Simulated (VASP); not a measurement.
# TlBi3 (Pm-3m) in VASP: a series of runs

TlBi3 is run at these levels: r2SCAN; tasks: single point, relaxation of cell and atoms.

Program: VASP 6.6.1. These are calculated values, not measurements. Logs are shortened: lines on timing, memory, paths and dates and some standing lists are left out, and cuts for length are marked.

### Step 1. The cell of the first run

The structure is cubic, space group Pm-3m (No. 221). Conventional cell: a = 5.013 Å, b = 5.013 Å, c = 5.013 Å, α = 90.00°, β = 90.00°, γ = 90.00°. Tl (site symmetry m-3m) has 12 Bi at 3.54 Å within 4.7 Å. Bi (site symmetry 4/mmm) has 4 Tl at 3.54 Å and 8 Bi at 3.54 Å within 4.7 Å.

### Step 2. Single point, r2SCAN

POSCAR reads:

```
TlBi3
1.0
    5.0129767340      0.0000000000      0.0000000000
    0.0000000000      5.0129767340      0.0000000000
    0.0000000000      0.0000000000      5.0129767340
Tl Bi
1 3
Direct
    0.0000000000      0.0000000000      0.0000000000
    0.0000000000      0.5000000000      0.5000000000
    0.5000000000      0.0000000000      0.5000000000
    0.5000000000      0.5000000000      0.0000000000
```

INCAR.step1 reads:

```
SYSTEM = TlBi3
ALGO = Normal ; EDIFF = 1E-4
ENCUT = 520 ; GGA = PE
ISMEAR = -1 ; LASPH = .True.
LCHARG = .False. ; LREAL = .False.
LWAVE = .True. ; NBANDS = 37
NELM = 60 ; PREC = Accurate
SIGMA = 0.05
```

INCAR.step2 reads:

```
SYSTEM = TlBi3
ALGO = Normal ; EDIFF = 1E-6
ENCUT = 520 ; ISIF = 2
ISMEAR = -1 ; ISTART = 1
LASPH = .True. ; LCHARG = .True.
LELF = .True. ; LMIXTAU = .True.
LREAL = .False. ; LVHAR = .True.
LWAVE = .False. ; METAGGA = R2SCAN
NBANDS = 37 ; NELM = 60
PREC = Accurate ; SIGMA = 0.05
```

KPOINTS reads:

```
k-points
0
Gamma
  4 4 4
  0 0 0
```

Potentials or basis: VASP PAW PBE potentials, release 64 (Tl_d, Bi_d).

Started as:

```bash
$ cat potpaw_PBE.64/Tl_d/POTCAR potpaw_PBE.64/Bi_d/POTCAR > POTCAR
$ cp INCAR.step1 INCAR
$ mpirun -np 1 vasp_std > vasp.out
$ cp INCAR.step2 INCAR
$ mpirun -np 1 vasp_std > vasp.out
```

OUTCAR:

```text
SYSTEM = TlBi3
   EDIFF = 1E-6
   ENCUT = 520
   ISIF = 2
   ISMEAR = -1
   ISTART = 1
   LASPH = .True.
   LREAL = .False.
   METAGGA = R2SCAN
   NELM = 60
   PREC = Accurate

 ion  position               nearest neighbor table
   1  0.000  0.000  0.000-   2 3.54   3 3.54   4 3.54   2 3.54   3 3.54   2 3.54   4 3.54   2 3.54
                             3 3.54   4 3.54   3 3.54   4 3.54
   2  0.000  0.500  0.500-   1 3.54   3 3.54   4 3.54   1 3.54   4 3.54   1 3.54   3 3.54   1 3.54
                             3 3.54   4 3.54   4 3.54   3 3.54
   3  0.500  0.000  0.500-   1 3.54   2 3.54   4 3.54   1 3.54   4 3.54   2 3.54   4 3.54   4 3.54
                             1 3.54   2 3.54   1 3.54   2 3.54
   4  0.500  0.500  0.000-   1 3.54   2 3.54   3 3.54   2 3.54   3 3.54   1 3.54   3 3.54   3 3.54
                             1 3.54   2 3.54   2 3.54   1 3.54

  LATTYP: Found a simple cubic cell.
 ALAT       =     5.0129767340

  Lattice vectors:

 A1 = (   5.0129767340,   0.0000000000,   0.0000000000)
 A2 = (   0.0000000000,   5.0129767340,   0.0000000000)
 A3 = (   0.0000000000,   0.0000000000,   5.0129767340)

Analysis of symmetry for initial positions (statically):
=====================================================================
 Subroutine PRICEL returns:
 Original cell was already a primitive cell.

 Routine SETGRP: Setting up the symmetry group for a
 simple cubic supercell.

 Subroutine GETGRP returns: Found 48 space group operations
 (whereof 48 operations were pure point group operations)
 out of a pool of 48 trial point group operations.

The static configuration has the point symmetry O_h .

Analysis of symmetry for dynamics (positions and initial velocities):
=====================================================================
 Subroutine PRICEL returns:
 Original cell was already a primitive cell.

 Routine SETGRP: Setting up the symmetry group for a
 simple cubic supercell.

 Subroutine GETGRP returns: Found 48 space group operations
 (whereof 48 operations were pure point group operations)
 out of a pool of 48 trial point group operations.

The dynamic configuration has the point symmetry O_h .

 Subroutine INISYM returns: Found 48 space group operations
 (whereof 48 operations are pure point group operations),
 and found     1 'primitive' translations

----------------------------------------------------------------------------------------

                                     Primitive cell

  volume of cell :     125.9758
[... 78 lines left out ...]
   EDIFF  = 0.1E-05   stopping-criterion for ELM
   LREAL  =      F    real-space projection
   EDIFFG = 0.1E-04   stopping-criterion for IOM
   NSW    =      0    number of steps for IOM
   IBRION =     -1    ionic relax: 0-MD 1-quasi-New 2-CG
   NFREE  =      0    steps in history (QN), initial steepest desc. (CG)
   ISIF   =      2    stress and relaxation
   ISYM   =      2    0-nonsym 1-usesym 2-fastsym
   POTIM  = 0.5000    time-step for ionic-motion
   TEBEG  =    0.0;   TEEND  =   0.0 temperature during run
   PSTRESS=    0.0 pullay stress
   NELECT =      58.0000    total number of electrons
   NUPDOWN=      -1.0000    fix difference up-down
   EMIN   =  10.00;   EMAX   =-10.00  energy-range for DOS
   EFERMI =   0.00;   METHOD = LEGACY
   ISMEAR =    -1;   SIGMA  =   0.05  broadening in eV -4-tet -1-fermi 0-gaus
   EFERMI_NEDOS =   21; number of points for ismear=-14 and -15
   IALGO  =     38    algorithm
   IMIX   =      4    mixing-type and parameters
     AMIX     =   0.40;   BMIX     =  1.00
     AMIX_MAG =   1.60;   BMIX_MAG =  1.00
  volume/ion in A,a.u.               =      31.49       212.53
  Fermi-wavevector in a.u.,A,eV,Ry     =   1.264120  2.388841 21.742119  1.598001
  Thomas-Fermi vector in A             =   2.397442
   LORBIT       =      0    0 simple, 1 ext, 2 COOP (PROOUT), +10 PAW based schemes
   METAGGA = R2SCAN    functional components
   LHFCALC =     F    Hartree Fock is set to
   AEXX    =    0.0000 exact exchange contribution
   IVDW    =     0    specifies the selected vdW correction
   LEPSILON=     F    determine dielectric tensor
   LRPA    =     F    only Hartree local field effects (RPA)
 non-spin polarized calculation
  energy-cutoff  :      520.00
  volume of cell :      125.98
 maximum number of plane-waves:      3448
 NGX is ok and might be reduce to    40
   NGX = 19   NGY = 19   NGZ = 19

 number of electron      58.0000026 magnetization

 Free energy of the ion-electron system (eV)
  ---------------------------------------------------
  ext. energy  EPLUGINS =         0.00000000
  ---------------------------------------------------
  free energy    TOTEN  =      -228.00402141 eV

  energy without entropy =     -227.95433045  energy(sigma->0) =     -227.97917593

 E-fermi :   6.9973     XC(G=0): -10.8262

 val. band max:        6.9867835102   @ k =   0.5000   0.2500   0.2500
 cond. band min:       7.0237666680   @ k =   0.2500   0.0000   0.0000
 fundamental gap:      0.0369831578
 Fermi energy:         6.9972751010

 k-point     1 :       0.0000    0.0000    0.0000
  band No.  band energies     occupation
      1     -16.5292      2.00000
      2     -16.5292      2.00000
      3     -16.5292      2.00000
      4     -16.5119      2.00000
      5     -16.4394      2.00000
      6     -16.4394      2.00000
[... 389 lines left out ...]
     36      13.4548      0.00000
     37      15.6060      0.00000

------------------------ aborting loop because EDIFF is reached ----------------------------------------

  FORCE on cell =-STRESS in cart. coord.  units (eV):
  Direction    XX          YY          ZZ          XY          YZ          ZX
  --------------------------------------------------------------------------------------
  -------------------------------------------------------------------------------------
  Total       -0.0319803     -0.0319803     -0.0319803      0.0000000      0.0000000      0.0000000
  in kB       -0.4067305     -0.4067305     -0.4067305      0.0000000      0.0000000      0.0000000
  external PRESSURE =      -0.4067305 kB  Pullay stress =       0.0000000 kB

 VOLUME and BASIS-vectors are now :
 -----------------------------------------------------------------------------
  energy-cutoff  :      520.00
  volume of cell :      125.98
      direct lattice vectors                 reciprocal lattice vectors
     5.012976734  0.000000000  0.000000000     0.199482274  0.000000000  0.000000000
     0.000000000  5.012976734  0.000000000     0.000000000  0.199482274  0.000000000
     0.000000000  0.000000000  5.012976734     0.000000000  0.000000000  0.199482274

 POSITION                                       TOTAL-FORCE (eV/Angst)
 -----------------------------------------------------------------------------------
      0.00000      0.00000      0.00000         0.000000      0.000000      0.000000
      0.00000      2.50649      2.50649         0.000000      0.000000      0.000000
      2.50649      0.00000      2.50649         0.000000      0.000000      0.000000
      2.50649      2.50649      0.00000         0.000000      0.000000      0.000000
 -----------------------------------------------------------------------------------
    total drift:                               -0.000000     -0.000000     -0.000000

  FREE ENERGIE OF THE ION-ELECTRON SYSTEM (eV)
  ---------------------------------------------------
  free  energy   TOTEN  =      -228.0040214073 eV

  energy  without entropy=     -227.9543304540  energy(sigma->0) =     -227.97917593
```

OSZICAR.step1:

```text
N       E                     dE             d eps       ncg     rms          rms(c)
DAV:   1     0.633206016420E+03    0.63321E+03   -0.30086E+04   740   0.188E+03
DAV:   2     0.528422019205E+02   -0.58036E+03   -0.56904E+03   740   0.513E+02
DAV:   3    -0.107141153814E+02   -0.63556E+02   -0.62518E+02   872   0.182E+02
DAV:   4    -0.133838501365E+02   -0.26697E+01   -0.26570E+01   838   0.373E+01
DAV:   5    -0.135204075825E+02   -0.13656E+00   -0.13654E+00  1006   0.824E+00    0.308E+00
DAV:   6    -0.134962901747E+02    0.24117E-01   -0.83241E-02   881   0.231E+00    0.207E+00
DAV:   7    -0.134933817199E+02    0.29085E-02   -0.41782E-02   834   0.168E+00    0.382E-01
DAV:   8    -0.134929591536E+02    0.42257E-03   -0.54203E-03   838   0.602E-01    0.425E-02
DAV:   9    -0.134929993564E+02   -0.40203E-04   -0.21000E-04   670   0.104E-01
   1 F= -.13492999E+02 E0= -.13467181E+02  d E =-.516365E-01
```

It took 67 s on 1 thread of Intel Xeon 6975P-C (Granite Rapids), shared host; peak memory 0.26 GiB.

Results:

```yaml
Free_energy: -228.0040 eV
Pressure: 0.0 GPa
Band_gap_on_the_k_mesh: zero (bands 29 and 30 overlap by 4.34 eV)
```

Caveat: the PAW data sets were made with another functional, which shifts forces and pressure a little; spin-orbit coupling is left out, which moves the levels of the heavy elements.

### Step 3. Relaxation of cell and atoms, r2SCAN

This run uses another cell than the first one, of 31.91 Å³/atom.

POSCAR reads:

```
TlBi3
1.0
    5.0351400000      0.0000000000      0.0000000000
    0.0000000000      5.0351400000      0.0000000000
    0.0000000000      0.0000000000      5.0351400000
Tl Bi
1 3
Direct
    0.0000000000      0.0000000000      0.0000000000
    0.0000000000      0.5000000000      0.5000000000
    0.5000000000      0.0000000000      0.5000000000
    0.5000000000      0.5000000000      0.0000000000
```

INCAR.step1 reads:

```
SYSTEM = TlBi3
PREC     = Accurate       ! precision mode
ENCUT    = 600            ! plane-wave cutoff, eV
ISMEAR   = -1             ! smearing method
SIGMA    = 0.05           ! smearing width, eV
LREAL    = .False.        ! projectors in reciprocal space
LASPH    = .True.         ! aspherical terms in the spheres
NELM     = 100            ! most SCF steps
GGA      = PE             ! functional
ALGO     = Normal         ! electronic algorithm
EDIFF    = 1E-4           ! SCF threshold, eV
LWAVE    = .True.         ! write WAVECAR
LCHARG   = .False.        ! write CHGCAR
```

INCAR.step2 reads:

```
SYSTEM = TlBi3
PREC     = Accurate       ! precision mode
ENCUT    = 600            ! plane-wave cutoff, eV
EDIFF    = 1E-7           ! SCF threshold, eV
ISMEAR   = -1             ! smearing method
SIGMA    = 0.05           ! smearing width, eV
LREAL    = .False.        ! projectors in reciprocal space
LASPH    = .True.         ! aspherical terms in the spheres
NELM     = 100            ! most SCF steps
ALGO     = Normal         ! electronic algorithm
ISIF     = 3              ! what is computed and relaxed
LWAVE    = .False.        ! write WAVECAR
LCHARG   = .False.        ! write CHGCAR
METAGGA  = R2SCAN         ! meta-GGA
LMIXTAU  = .True.       
IBRION   = 2              ! ionic algorithm
NSW      = 60             ! ionic steps
EDIFFG   = -0.01          ! ionic threshold
ISTART   = 1
```

KPOINTS reads:

```
Automatic mesh
0
Gamma
  4 4 4
  0 0 0
```

Potentials or basis: VASP PAW PBE potentials, release 64 (Tl_d, Bi_d).

Started as:

```bash
$ cat potpaw_PBE.64/Tl_d/POTCAR potpaw_PBE.64/Bi_d/POTCAR > POTCAR
$ cp INCAR.step1 INCAR
$ mpirun -np 1 vasp_std > vasp.out
$ cp INCAR.step2 INCAR
$ mpirun -np 1 vasp_std > vasp.out
```

Wall time 3.4 min (1 thread of Intel Xeon 6975P-C (Granite Rapids), shared host); peak memory 0.29 GiB.

It converged, with:

| Property | Result |
| --- | --- |
| Free energy | -228.0042 eV |
| Relaxed volume | 31.52 Å³/atom |
| Relaxed cell | a = 5.014 Å, b = 5.014 Å, c = 5.014 Å, α = 90.00°, β = 90.00°, γ = 90.00° |
| Space group after relaxing (to 0.1 Å) | Pm-3m (No. 221) |
| Energy gained by relaxing | 0.7 meV/atom |
| Ionic steps | 3 |
| Pressure after relaxing | 0.0 GPa |
| Band gap on the k mesh | zero (bands 29 and 30 overlap by 4.34 eV) |

The path:
| step | energy change (eV) | largest force (eV/Å) | pressure (GPa) | volume (Å³) |
| --- | --- | --- | --- | --- |
| 1 | 0.0000 | 0.0000 | -0.52 | 127.65 |
| 2 | -0.0025 | 0.0000 | 0.11 | 125.75 |
| 3 | -0.0026 | 0.0000 | 0.00 | 126.07 |

Final structure:
```xyz
4
Lattice="5.0142 0.0000 0.0000 0.0000 5.0142 0.0000 0.0000 0.0000 5.0142" Properties=species:S:1:pos:R:3 pbc="T T T"
Tl    0.0000    0.0000    0.0000
Bi    0.0000    2.5071    2.5071
Bi    2.5071    0.0000    2.5071
Bi    2.5071    2.5071    0.0000
```

Levels at points of the mesh, in eV from the Fermi level:
```
           k point  band 25  band 26  band 27  band 28  band 29  band 30  band 31  band 32  band 33  band 34
(0.00, 0.00, 0.00)    -3.88    -3.88    -3.88     0.70     0.70     0.70     2.04     2.04     2.04     5.32
(0.50, 0.00, 0.00)    -2.45    -2.45    -1.59    -1.59    -0.47    -0.40     1.24     2.25     2.53     2.53
(0.50, 0.50, 0.00)    -2.56    -1.59    -1.59    -1.20    -0.86    -0.59    -0.59     1.72     3.60     3.81
(0.50, 0.50, 0.50)    -5.17    -4.46    -4.46    -4.46     3.75     3.75     3.84     3.84     3.84     6.45
```

Caveat: the PAW data sets were made with another functional, which shifts forces and pressure a little; spin-orbit coupling is left out, which moves the levels of the heavy elements.

The gap in the log of VASP goes by the Fermi energy; the results here count the filled bands.